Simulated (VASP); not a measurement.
# BiS2 (BiS2 monolayer (from C2/m)) in VASP: single point with PBEsol

Aim: the single point of BiS2 (BiS2 monolayer (from C2/m)) with PBEsol.

Everything below comes from runs of VASP 6.6.1. Logs are shortened: lines on timing, memory, paths and dates and some standing lists are left out, and cuts for length are marked.

### 1 The cell of the first run

The cell holds a slab with vacuum, 6 atoms: a = 7.855 Å, b = 4.105 Å, c = 33.000 Å, α = 90.00°, β = 90.00°, γ = 105.15°.

### 2 Single point, PBEsol

File INCAR:

```
PREC = Accurate ; ENCUT = 520
EDIFF = 1E-6 ; ISMEAR = 0
SIGMA = 0.01 ; LREAL = F
LASPH = T ; NELM = 80
ALGO = Normal ; ISIF = 2
LWAVE = F ; LCHARG = F
LDIPOL = T ; IDIPOL = 3
DIPOL = 0.5 0.5 0.500 ; GGA = PS
ISYM = 0 ; NBANDS = 36
```

File KPOINTS:

```
Automatic mesh
0
Gamma
  4 3 1
```

File POSCAR:

```
BiS2
1.0
    7.8545616436     -0.1168057373      0.0000000000
   -1.0136821442      3.9781720587      0.0000000000
    0.0000000000      0.0000000000     33.0000000000
Bi S
2 4
Direct
    0.9773135539      0.9886567769      0.4860760446
    0.3969937128      0.6984968564      0.5139239554
    0.1862945686      0.0931472843      0.5474301097
    0.6017578488      0.3008789244      0.4747206894
    0.1880126981      0.5940063490      0.4525698903
    0.7725494178      0.3862747089      0.5252793106
```

Potentials or basis: VASP PAW PBE potentials, release 64 (Bi_d, S).

On the command line:

```console
$ cat potpaw_PBE.64/Bi_d/POTCAR potpaw_PBE.64/S/POTCAR > POTCAR
$ mpirun -np 1 vasp_std > vasp.out
```

OUTCAR:

```text
PREC = Accurate
   ENCUT = 520
   EDIFF = 1E-6
   ISMEAR = 0
   LREAL = F
   LASPH = T
   NELM = 80
   ISIF = 2
   GGA = PS
   ISYM = 0

 ion  position               nearest neighbor table
   1  0.977  0.989  0.486-   3 2.57   5 2.83   5 2.83   6 2.88   6 2.88   2 3.90   2 3.90
   2  0.397  0.698  0.514-   5 2.57   3 2.83   3 2.83   4 2.88   4 2.88   1 3.90   1 3.90
   3  0.186  0.093  0.547-   1 2.57   2 2.83   2 2.83
   4  0.602  0.301  0.475-   6 2.11   2 2.88   2 2.88
   5  0.188  0.594  0.453-   2 2.57   1 2.83   1 2.83
   6  0.773  0.386  0.525-   4 2.11   1 2.88   1 2.88

IMPORTANT INFORMATION: All symmetrisations will be switched off!
NOSYMM: (Re-)initialisation of all symmetry stuff for point group C_1.

----------------------------------------------------------------------------------------

                                     Primitive cell

  volume of cell :    1027.2370

  direct lattice vectors                    reciprocal lattice vectors
     7.854561644 -0.116805737  0.000000000     0.127798822  0.032564550  0.000000000
    -1.013682144  3.978172059  0.000000000     0.003752386  0.252327881  0.000000000
     0.000000000  0.000000000 33.000000000     0.000000000  0.000000000  0.030303030

  length of vectors
     7.855430109  4.105289809 33.000000000     0.131882481  0.252355781  0.030303030

  position of ions in fractional coordinates (direct lattice)
     0.977313554  0.988656777  0.486076045
     0.396993713  0.698496856  0.513923955
     0.186294569  0.093147284  0.547430110
     0.601757849  0.300878924  0.474720689
     0.188012698  0.594006349  0.452569890
     0.772549418  0.386274709  0.525279311

  ion indices of the primitive-cell ions
   primitive index   ion index
                 1           1
                 2           2
                 3           3
                 4           4
                 5           5
                 6           6

----------------------------------------------------------------------------------------

 KPOINTS: Automatic mesh

Automatic generation of k-mesh.
 Grid dimensions read from file:
 generate k-points for:    4    3    1

 Generating k-lattice:

  Cartesian coordinates                     Fractional coordinates (reciprocal lattice)
     0.031949706  0.008141138  0.000000000     0.250000000  0.000000000  0.000000000
     0.001250795  0.084109294  0.000000000     0.000000000  0.333333333  0.000000000
     0.000000000  0.000000000  0.030303030     0.000000000  0.000000000  1.000000000

  Length of vectors
     0.032970620  0.084118594  0.030303030

  Shift w.r.t. Gamma in fractional coordinates (k-lattice)
     0.000000000  0.000000000  0.000000000

 -----------------------------------------------------------------------------
|                                                                             |
|           W    W    AA    RRRRR   N    N  II  N    N   GGGG   !!!           |
|           W    W   A  A   R    R  NN   N  II  NN   N  G    G  !!!           |
|           W    W  A    A  R    R  N N  N  II  N N  N  G       !!!           |
|           W WW W  AAAAAA  RRRRR   N  N N  II  N  N N  G  GGG   !            |
|           WW  WW  A    A  R   R   N   NN  II  N   NN  G    G                |
|           W    W  A    A  R    R  N    N  II  N    N   GGGG   !!!           |
|                                                                             |
|     Your reciprocal lattice and k-lattice belong to different lattice       |
|     classes:                                                                |
|                                                                             |
|        The reciprocal lattice is base centered orthorhombic,                |
|        whereas your k-lattice is simple monoclinic.                         |
|                                                                             |
|     Results are often still useful ...                                      |
|                                                                             |
 -----------------------------------------------------------------------------

 WARNING: IBZKPT: internal override: KBLOWUP is changed to .FALSE.
      ... skipping the blow-up phase ...

 Subroutine IBZKPT returns following result:
 ===========================================

 Found      7 irreducible k-points:

 Following reciprocal coordinates:
            Coordinates               Weight
  0.000000  0.000000  0.000000      1.000000
  0.250000 -0.000000  0.000000      2.000000
  0.500000 -0.000000  0.000000      1.000000
  0.000000  0.333333  0.000000      2.000000
  0.250000  0.333333  0.000000      2.000000
  0.500000  0.333333  0.000000      2.000000
 -0.250000  0.333333  0.000000      2.000000
   k-points           NKPTS =      7   k-points in BZ     NKDIM =      7   number of bands    NBANDS=     36
   number of dos      NEDOS =    301   number of ions     NIONS =      6
   total plane-waves  NPLWV = 480000
   dimension x,y,z NGX =    60 NGY =   32 NGZ =  250
   dimension x,y,z NGXF=   120 NGYF=   64 NGZF=  500
   ions per type =               2   4
   NGX,Y,Z   is equivalent  to a cutoff of  12.70, 12.96, 12.59 a.u.
   NGXF,Y,Z  is equivalent  to a cutoff of  25.40, 25.92, 25.19 a.u.
 SYSTEM =  unknown system
   PREC   = accura    normal or accurate (medium, high low for compatibility)
   ISTART =      0    job   : 0-new  1-cont  2-samecut
   ICHARG =      2    charge: 1-file 2-atom 10-const
   ISPIN  =      1    spin polarized calculation?
   LNONCOLLINEAR =      F non collinear calculations
   LSORBIT =      F    spin-orbit coupling
   LASPH  =      T    aspherical Exc in radial PAW
   ENCUT  =  520.0 eV  38.22 Ry    6.18 a.u.  14.61  7.63 61.36*2*pi/ulx,y,z
   NELM   =     80;   NELMIN=  2; NELMDL= -5     # of ELM steps
   EDIFF  = 0.1E-05   stopping-criterion for ELM
   LREAL  =      F    real-space projection
   EDIFFG = 0.1E-04   stopping-criterion for IOM
   NSW    =      0    number of steps for IOM
   IBRION =     -1    ionic relax: 0-MD 1-quasi-New 2-CG
   NFREE  =      0    steps in history (QN), initial steepest desc. (CG)
   ISIF   =      2    stress and relaxation
   ISYM   =      0    0-nonsym 1-usesym 2-fastsym
   POTIM  = 0.5000    time-step for ionic-motion
   TEBEG  =    0.0;   TEEND  =   0.0 temperature during run
   PSTRESS=    0.0 pullay stress
   NELECT =      54.0000    total number of electrons
   NUPDOWN=      -1.0000    fix difference up-down
   EMIN   =  10.00;   EMAX   =-10.00  energy-range for DOS
   EFERMI =   0.00;   METHOD = LEGACY
   ISMEAR =     0;   SIGMA  =   0.01  broadening in eV -4-tet -1-fermi 0-gaus
   EFERMI_NEDOS =   21; number of points for ismear=-14 and -15
   IALGO  =     38    algorithm
   IMIX   =      4    mixing-type and parameters
     AMIX     =   0.40;   BMIX     =  1.00
     AMIX_MAG =   1.60;   BMIX_MAG =  1.00
  volume/ion in A,a.u.               =     171.21      1155.36
  Fermi-wavevector in a.u.,A,eV,Ry     =   0.613266  1.158906  5.117093  0.376096
  Thomas-Fermi vector in A             =   1.669854
   LORBIT       =      0    0 simple, 1 ext, 2 COOP (PROOUT), +10 PAW based schemes
   GGA     = PS    functional components
   LHFCALC =     F    Hartree Fock is set to
   AEXX    =    0.0000 exact exchange contribution
   IVDW    =     0    specifies the selected vdW correction
   LEPSILON=     F    determine dielectric tensor
   LRPA    =     F    only Hartree local field effects (RPA)
 non-spin polarized calculation
 Gauss-broadening in eV      SIGMA  =   0.01
  energy-cutoff  :      520.00
  volume of cell :     1027.24
 maximum number of plane-waves:     27709
 NGX is ok and might be reduce to    60
   NGX = 29   NGY = 15   NGZ =123

 dipolmoment           0.000000      0.000000      0.000001 electrons x Angstroem

 number of electron      54.0000002 magnetization

 dipolmoment           0.000000      0.000000     -0.000000 electrons x Angstroem

 Free energy of the ion-electron system (eV)
  ---------------------------------------------------
  ext. energy  EPLUGINS =         0.00000000
  ---------------------------------------------------
  free energy    TOTEN  =       -27.41679315 eV

  energy without entropy =      -27.41679315  energy(sigma->0) =      -27.41679315

 E-fermi :  -4.1296     XC(G=0):  -1.7556

 val. band max:       -4.1840392460   @ k =   0.0000   0.0000   0.0000
 cond. band min:      -2.7968601613   @ k =   0.5000  -0.0000   0.0000
 fundamental gap:      1.3871790847
 Fermi energy:        -4.1296036319

 k-point     1 :       0.0000    0.0000    0.0000
  band No.  band energies     occupation
      1     -26.7309      2.00000
      2     -26.7099      2.00000
      3     -26.7075      2.00000
      4     -26.7046      2.00000
      5     -26.7018      2.00000
      6     -26.6985      2.00000
[... 28 lines left out ...]
     35       1.1581      0.00000
     36       1.2334      0.00000

 k-point     2 :       0.2500   -0.0000    0.0000
  band No.  band energies     occupation
      1     -26.7315      2.00000
      2     -26.7114      2.00000
      3     -26.7075      2.00000
      4     -26.7057      2.00000
      5     -26.7015      2.00000
      6     -26.6964      2.00000
[... 28 lines left out ...]
     35       1.2388      0.00000
     36       1.3339      0.00000

 k-point     3 :       0.5000   -0.0000    0.0000
  band No.  band energies     occupation
      1     -26.7320      2.00000
      2     -26.7125      2.00000
      3     -26.7078      2.00000
      4     -26.7067      2.00000
      5     -26.7012      2.00000
      6     -26.6943      2.00000
[... 28 lines left out ...]
     35       1.1384      0.00000
     36       1.5016      0.00000

 k-point     4 :       0.0000    0.3333    0.0000
  band No.  band energies     occupation
      1     -26.7304      2.00000
      2     -26.7230      2.00000
      3     -26.7095      2.00000
      4     -26.7024      2.00000
      5     -26.6939      2.00000
      6     -26.6871      2.00000
[... 28 lines left out ...]
     35       2.0053      0.00000
     36       2.0639      0.00000

 k-point     5 :       0.2500    0.3333    0.0000
  band No.  band energies     occupation
      1     -26.7314      2.00000
      2     -26.7215      2.00000
      3     -26.7128      2.00000
      4     -26.6999      2.00000
      5     -26.6935      2.00000
      6     -26.6881      2.00000
[... 28 lines left out ...]
     35       2.2176      0.00000
     36       2.2609      0.00000

 k-point     6 :       0.5000    0.3333    0.0000
  band No.  band energies     occupation
      1     -26.7312      2.00000
      2     -26.7219      2.00000
      3     -26.7119      2.00000
      4     -26.7006      2.00000
      5     -26.6936      2.00000
      6     -26.6878      2.00000
[... 28 lines left out ...]
     35       2.1291      0.00000
     36       2.1573      0.00000

 k-point     7 :      -0.2500    0.3333    0.0000
  band No.  band energies     occupation
      1     -26.7301      2.00000
      2     -26.7235      2.00000
      3     -26.7086      2.00000
      4     -26.7031      2.00000
      5     -26.6940      2.00000
      6     -26.6871      2.00000
[... 28 lines left out ...]
     35       1.9932      0.00000
     36       2.0455      0.00000

------------------------ aborting loop because EDIFF is reached ----------------------------------------

 vacuum level on the upper side and lower side of the slab       (xc-potential included)        -0.066        -0.066

  FORCE on cell =-STRESS in cart. coord.  units (eV):
  Direction    XX          YY          ZZ          XY          YZ          ZX
  --------------------------------------------------------------------------------------
  -------------------------------------------------------------------------------------
  Total       -2.6049278     -2.4905669     -1.5906340     -0.0299485     -0.0495924     -0.1977655
  in kB       -4.0628953     -3.8845270     -2.4809053     -0.0467106     -0.0773491     -0.3084540
  external PRESSURE =      -3.4761092 kB  Pullay stress =       0.0000000 kB

 VOLUME and BASIS-vectors are now :
 -----------------------------------------------------------------------------
  energy-cutoff  :      520.00
  volume of cell :     1027.24
      direct lattice vectors                 reciprocal lattice vectors
     7.854561644 -0.116805737  0.000000000     0.127798822  0.032564550  0.000000000
    -1.013682144  3.978172059  0.000000000     0.003752386  0.252327881  0.000000000
     0.000000000  0.000000000 33.000000000     0.000000000  0.000000000  0.030303030

 POSITION                                       TOTAL-FORCE (eV/Angst)
 -----------------------------------------------------------------------------------
      6.67419      3.81889     16.04051         0.116118      0.029523      0.190795
      2.41016      2.73237     16.95949        -0.116191     -0.029559     -0.190787
      1.36884      0.34880     18.06519        -0.007946     -0.001977     -0.270741
      4.42155      1.12666     15.66578         0.039915      0.009693      0.302141
      0.87462      2.34110     14.93481         0.008002      0.002019      0.270722
      5.67648      1.44643     17.33422        -0.039898     -0.009699     -0.302130
 -----------------------------------------------------------------------------------
    total drift:                               -0.000069     -0.000038      0.000012

  FREE ENERGIE OF THE ION-ELECTRON SYSTEM (eV)
  ---------------------------------------------------
  free  energy   TOTEN  =       -27.4167931500 eV

  energy  without entropy=      -27.4167931500  energy(sigma->0) =      -27.41679315

 vacuum level on the upper side and lower side of the slab         1.497         1.497
```

It took 6.2 min on 1 thread of Intel Xeon Platinum 8375C at 2.90GHz (Ice Lake), shared host; peak memory 0.96 GiB.

What came out:

```
Free energy            : -27.4168 eV
Largest force          : 0.305 eV/Å
Band gap on the k mesh : 1.39 eV, indirect (least direct gap 1.57 eV)
```

Forces in eV/Å, atoms in the order of the input:
```
Bi   0.116  0.030  0.191
Bi  -0.116 -0.030 -0.191
S   -0.008 -0.002 -0.271
S    0.040  0.010  0.302
S    0.008  0.002  0.271
S   -0.040 -0.010 -0.302
```

Caveat: the k points lie up to 0.53 Å⁻¹ apart; the PAW data sets were made with another functional, which shifts forces and pressure a little; spin-orbit coupling is left out, which moves the levels of the heavy elements.
